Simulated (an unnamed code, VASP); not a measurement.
# RuSe2: VASP beside the unnamed code

One calculation is typed for both programs; each brings its own data sets. How far apart do they land? The cell is taken from a series of runs on this material, whose earlier steps may have relaxed, scaled, displaced or heated it; both programs get it as it stands.

Method: plane waves, with VASP 6.6.1 beside it; PBE with D3(BJ), in the unnamed code.

### Step 1. The structure

It takes space group Pa-3 (No. 205, cubic). Conventional cell: a = 5.934 Å, b = 5.934 Å, c = 5.934 Å, α = 90.00°, β = 90.00°, γ = 90.00°. Ru has 6 Se at 2.47 Å nearest. Se has 1 Se at 2.45 Å and 3 Ru at 2.47 Å nearest. Farther neighbours and most contacts between anions are not listed.

### Step 2. The unnamed code: relaxation of cell and atoms, PBE with D3(BJ)

The unnamed code runs on its default PAW (the set named soft_2) files.

The relaxed volume is the usual yardstick between codes: in a stiff, nearly cubic crystal its relative difference is about their pressure difference at one cell divided by the bulk modulus.

The input, input.yaml:

```yaml
crystal:
  lattice:
    - [5.9336, 0.0, 0.0]
    - [0.0, 5.9336, 0.0]
    - [0.0, 0.0, 5.9336]
  atoms:
    - { symbol: Ru, position: [0.0, 0.0, 0.0] }
    - { symbol: Ru, position: [0.5, 0.0, 0.5] }
    - { symbol: Ru, position: [0.5, 0.5, 0.0] }
    - { symbol: Ru, position: [0.0, 0.5, 0.5] }
    - { symbol: Se, position: [0.38065, 0.38065, 0.38065] }
    - { symbol: Se, position: [0.11935, 0.61935, 0.88065] }
    - { symbol: Se, position: [0.88065, 0.11935, 0.61935] }
    - { symbol: Se, position: [0.61935, 0.88065, 0.11935] }
    - { symbol: Se, position: [0.61935, 0.61935, 0.61935] }
    - { symbol: Se, position: [0.88065, 0.38065, 0.11935] }
    - { symbol: Se, position: [0.11935, 0.88065, 0.38065] }
    - { symbol: Se, position: [0.38065, 0.11935, 0.88065] }
kpoints:
  mp_grid: { grid: [6, 6, 6] }
hamiltonian:
  xc: pbe
  dispersion: d3bj
scf:
  occupations: { method: gaussian, width: 0.02 }
output:
  forces: true
  stress: true
  eigenvalues: true
relax:
  adjacent_minimum: "off"
  f_tol: 0.005
  max_steps: 60
  cell: { stress_tol: 0.03 }
```

Command:

```
dft run input.yaml --threads 4 --pin off --max-ram 16384MiB --backend cpu --events-out ev --progress --plain --runs-dir out
```

Numbers of over 12 decimals in the logs are rounded to 6 here.

Output:

```text
Engine: dft, aarch64-unknown-linux-gnu
Pseudopotentials: kind: paw
Pseudopotential: Ru, paw, valence charge 16, recommended cutoff 420 eV (normal), Ru.paw
Pseudopotential: Se, paw, valence charge 16, recommended cutoff 420 eV (normal), Se.paw
Functional definition: PBE
  parameter kappa = 0.804
  parameter beta = 0.066725
  exchange = pbe_x(kappa = kappa, mu = beta*pi^2/3)
  correlation = pbe_c(beta = beta)
Crystal: 12 atoms, lattice volume = 208.908 Å³
Basis set: ecut = 420 eV, 4067 PW (Γ), exchange–correlation on 80×80×80 points (8 copies of the dense FFT grid, shifted against one another)
Bands: 116, of which v1, the nominal top of the filled ones, is band 96 counted from 1 (95 counted from 0)
Symmetry: 24 space group operations
Space group: Pa-3 (ITA 205), of the structure as read, at distance tolerance 5.9e-5 Å
k-points: 24 of 216
Non-local potential: Ru, projectors of the file, l = 0: 3, l = 1: 2, l = 2: 2, l = 3: 1
Non-local potential: Se, projectors of the file, l = 0: 2, l = 1: 2, l = 2: 3, l = 3: 1
PAW form: soft (Blöchl's): semilocal exchange-correlation on the pseudo side does not see the compensation charge
PAW one-centre angular grid: Ru, 590 points (default); XC on 64 Gauss nodes
PAW one-centre angular grid: Se, 590 points (default); XC on 64 Gauss nodes
Initial density: superposition of atomic densities (neutral atoms: chi_scale 0, normalization atom), corrected by the library's trained network
Initial wavefunctions: pseudopotential atomic-orbital guess
Functional: x = pbe(κ = 0.804, μ = 0.219515), c = pbe(β = 0.066725)
SCF iter   1: F=—  HF=-67278.267031 eV  |F-HF|=—  |Δ(HF+E_count)|=         —  Δρ=1.74e-3  dr2=2.24e-3  ethr=1.77e-3  ⟨swp⟩=6.0  Hψ=9718  notcnv=0  defer=1
preconditioner: auto → Resta (q_TF=auto, 2.690 Å⁻¹)  ε∞=6.7  [insulator: Δε(μ)=0.419 eV  Ē_g=9.600 eV  σ=0.020 eV  W_gap=1.00  n_scr=80 (ndim 8)  ℏωp=23.0 eV  f_vac=0.000  D(μ)=0.00/eV (n_scr^D=0)  ε∞_Penn≈6.7]
SCF iter   2: F=—  HF=-67278.272167 eV  |F-HF|=—  |Δ(HF+E_count)|=   5.14e-3  Δρ=9.71e-4  dr2=7.71e-4  ethr=1.16e-6  ⟨swp⟩=2.2  Hψ=5544  notcnv=0  defer=139
SCF iter   3: F=—  HF=-67278.272844 eV  |F-HF|=—  |Δ(HF+E_count)|=   6.78e-4  Δρ=1.37e-4  dr2=2.31e-5  ethr=4.01e-7  ⟨swp⟩=2.0  Hψ=3419  notcnv=0  defer=139
SCF iter   4: F=—  HF=-67278.272755 eV  |F-HF|=—  |Δ(HF+E_count)|=   8.91e-5  Δρ=6.50e-5  dr2=4.91e-6  ethr=1.21e-8  ⟨swp⟩=2.0  Hψ=4585  notcnv=0  defer=139
SCF iter   5: F=—  HF=-67278.272758 eV  |F-HF|=—  |Δ(HF+E_count)|=   2.40e-6  Δρ=2.51e-5  dr2=9.39e-7  ethr=2.56e-9  ⟨swp⟩=2.0  Hψ=4048  notcnv=0  defer=139
SCF iter   6: F=-67278.272758 eV  HF=-67278.272758 eV  |F-HF|=2.19e-8  |Δ(HF+E_count)|=   5.00e-7  Δρ=4.95e-6  dr2=3.76e-8  ethr=5.21e-11  ⟨swp⟩=6.8  Hψ=13424  notcnv=0
SCF 1 converged in 6 iterations: F = -67278.272758 eV  dr2 = 3.76e-8
  greatest PAW one-centre occupation: 1.000 electrons in one spin orbital (limit 2), on the Se atom at site 8 (counted from 0), in its partial waves of l = 2
relax step   1: F+E_penalty+E_count = -67278.27275817 eV  Δ(F+E_penalty+E_count) = +0.000e0 eV  max|allowed force component| = 1.463e-1 eV/Å  Δτ_max = 0.0000 Å  P = +0.363 GPa  Ω = 208.908 Å³  (6 SCF iters, dr2 threshold 1.00e-7 eV, accepted)
Crystal: 12 atoms, lattice volume = 209.157 Å³
Initial density: handed on by an earlier stage of this run
Initial wavefunctions: those handed on with the density
iter 1 solved again at ethr=1.98e-6 eV; its pass at ethr=3.10e-3 eV (dr2=3.81e-3 eV) is discarded
SCF iter   1: F=—  HF=-67278.289741 eV  |F-HF|=—  |Δ(HF+E_count)|=         —  Δρ=1.56e-3  dr2=3.84e-3  ethr=1.98e-6  ⟨swp⟩=2.9  Hψ=9742  notcnv=0
preconditioner: auto → Resta (q_TF=auto, 2.690 Å⁻¹)  ε∞=6.7  [insulator: Δε(μ)=0.272 eV  Ē_g=9.583 eV  σ=0.020 eV  W_gap=1.00  n_scr=80 (ndim 8)  ℏωp=23.0 eV  f_vac=0.000  D(μ)=0.00/eV (n_scr^D=0)  ε∞_Penn≈6.7]
SCF iter   2: F=—  HF=-67278.289366 eV  |F-HF|=—  |Δ(HF+E_count)|=   3.76e-4  Δρ=8.09e-4  dr2=9.91e-4  ethr=1.98e-6  ⟨swp⟩=1.0  Hψ=2784  notcnv=0
SCF iter   3: F=—  HF=-67278.289054 eV  |F-HF|=—  |Δ(HF+E_count)|=   3.11e-4  Δρ=9.53e-5  dr2=1.37e-5  ethr=5.16e-7  ⟨swp⟩=2.1  Hψ=3321  notcnv=0
iter 4 did not close the SCF: its close was put off for the readings that it lacked (scf_convergence_deferred on its scf_iter line)
SCF iter   4: F=-67278.289057 eV  HF=-67278.289058 eV  |F-HF|=3.42e-7  |Δ(HF+E_count)|=   3.29e-6  Δρ=1.95e-5  dr2=5.93e-7  ethr=7.13e-9  ⟨swp⟩=2.0  Hψ=4983  notcnv=0
iter 5 did not close the SCF: its close was put off for the readings that it lacked (scf_convergence_deferred on its scf_iter line)
SCF iter   5: F=-67278.289058 eV  HF=-67278.289058 eV  |F-HF|=6.86e-8  |Δ(HF+E_count)|=   7.28e-9  Δρ=7.97e-6  dr2=1.02e-7  ethr=3.09e-10  ⟨swp⟩=2.0  Hψ=4972  notcnv=0
[...]
relax step   4: F+E_penalty+E_count = -67278.28934070 eV  Δ(F+E_penalty+E_count) = -7.272e-5 eV  max|allowed force component| = 1.323e-3 eV/Å  Δτ_max = 0.0000 Å  P = -0.029 GPa  Ω = 209.357 Å³  stress off target by 2.94e-2 GPa  SCF on the basis re-selected at this cell (its energy is not comparable with the rows above)  (8 SCF iters)
basis re-selected at this cell: Δ(F+E_penalty+E_count) = -7.272e-5 eV, ΔP = -0.000 GPa vs the last step (what re-selecting the basis moved, of the pressure what is left beyond the Pulay correction that the steps carried, after the strain that the cell walked since its last selection, with what the two solves' SCF thresholds leave and, on support functions, any second-order correction that the steps lacked; it is no m [...]
SCF converged after 8 iterations
Free energy (F): -67278.289341 eV
Harris-Foulkes:  -67278.289341 eV  (|F-HF|=0.00e0)
Internal energy: -67278.289341 eV  (E = F + TS)
E sigma→0 (E₀):  -67278.289341 eV
Fermi energy:    14.551765 eV
--- Per-component energies (eV) ---
  E_band       = -3040.288354
  E_kinetic    = 3021.764658
  E_local      = -22648.707590  (includes V_loc(G=0)·N_el)
  E_nonlocal   = -3373.781410
  E_hartree    = 10433.850871
  E_xc         = -1600.797507
  E_vxc        = -1750.058242  (∫ρ·V_xc dr)
  E_paw        = -29147.089908  (= ΣΔE_a)
  E_vpaw       = 842.797780  (= ΣTr[D̂ρ^β])
  E_aug_tail   = -0.005296  (compensation charges beyond the density's cutoff)
  E_ewald      = -23957.528816
  E_disp       = -5.994343  (pairwise vdW)
  E_smearing   = -0.000000  (= −TS)
  E_closure    = 0.000000  (closes the sum)
  Σ components = -67278.289341   (vs F -67278.289341, Δ=0.00e0)
--- Forces (eV/Å), atoms counted from 1 ---
  atom   1  Ru     0.00000000     0.00000000    -0.00000000
  atom   2  Ru     0.00000000     0.00000000     0.00000000
  atom   3  Ru     0.00000000     0.00000000     0.00000000
  atom   4  Ru     0.00000000    -0.00000000     0.00000000
  atom   5  Se    -0.00132332    -0.00132332    -0.00132332
  atom   6  Se     0.00132332     0.00132332    -0.00132332
  atom   7  Se    -0.00132332     0.00132332     0.00132332
  atom   8  Se     0.00132332    -0.00132332     0.00132332
  atom   9  Se     0.00132332     0.00132332     0.00132332
  atom  10  Se    -0.00132332    -0.00132332     0.00132332
  atom  11  Se     0.00132332    -0.00132332    -0.00132332
  atom  12  Se    -0.00132332     0.00132332    -0.00132332
  max |Σ_I F_I| component: 5.42e-18 eV/Å
--- Stress (GPa, compression-positive) ---
       -0.029421      -0.000000      -0.000000
       -0.000000      -0.029421       0.000000
       -0.000000       0.000000      -0.029421
  P = ⅓ Tr σ = -0.0294 GPa (-0.294 kbar)
--- Band table (eV; the first three rows and the last of 24) ---
  k-point 0: bands = [... 92 lower, 14.0684, 14.0764, 14.0764, 14.0764, 14.6857, 16.3144, 16.3144, 16.3144, ... 16 higher]
  k-point 1: bands = [... 92 lower, 13.9931, 14.0779, 14.1419, 14.1839, 15.0265, 16.1948, 16.3037, 16.3752, ... 16 higher]
  k-point 2: bands = [... 92 lower, 13.9771, 14.2092, 14.2823, 14.4152, 15.6868, 16.0271, 16.4959, 16.5319, ... 16 higher]
  k-point 23: bands = [... 92 lower, 13.7070, 13.7070, 13.7070, 13.7070, 16.0716, 16.0716, 16.0716, 16.0716, ... 16 higher]
--- Relaxed structure (3 steps of the walk, 3 accepted, 1 SCFs on fresh bases) ---
  F+E_penalty+E_count = -67278.28934070 eV   max|allowed force component| = 1.323e-3 eV/Å   (the final SCF, on the basis selected at the relaxed cell)
  cell:  # Å, volume = 209.3573 Å³
    - [5.937852, 0, 0.0]
    - [0, 5.937852, 0.0]
    - [0, 0.0, 5.937852]
  atoms:
    - { symbol: Ru, position: [0, 0, 0] }
    - { symbol: Ru, position: [0.500000, 0, 0.500000] }
    - { symbol: Ru, position: [0.500000, 0.500000, 0] }
    - { symbol: Ru, position: [0, 0.500000, 0.500000] }
    - { symbol: Se, position: [0.379081, 0.379081, 0.379081] }
    - { symbol: Se, position: [0.120919, 0.620919, 0.879081] }
    - { symbol: Se, position: [0.879081, 0.120919, 0.620919] }
    - { symbol: Se, position: [0.620919, 0.879081, 0.120919] }
    - { symbol: Se, position: [0.620919, 0.620919, 0.620919] }
    - { symbol: Se, position: [0.879081, 0.379081, 0.120919] }
    - { symbol: Se, position: [0.120919, 0.879081, 0.379081] }
    - { symbol: Se, position: [0.379081, 0.120919, 0.879081] }
```

Wall time 39 s (4 threads of Arm Neoverse V2, shared host); peak memory 1 GiB.

(Part 1 of 2 ends here.)

[Lines on the potential files, build, host, timing and source positions are cut from VASP's logs without a mark.]

[Logs are printed without paths, hosts, clocks, repeated set-up lines and the standing remarks that a program may print on its own settings, such as how far it seeks lower states.]

[Hosts, paths, dates, database ids (printed as entryN), source tags and the programs' standing remarks are cut or masked in the printed files.]

[VASP runs that did not converge can be left out without a line of their own.]
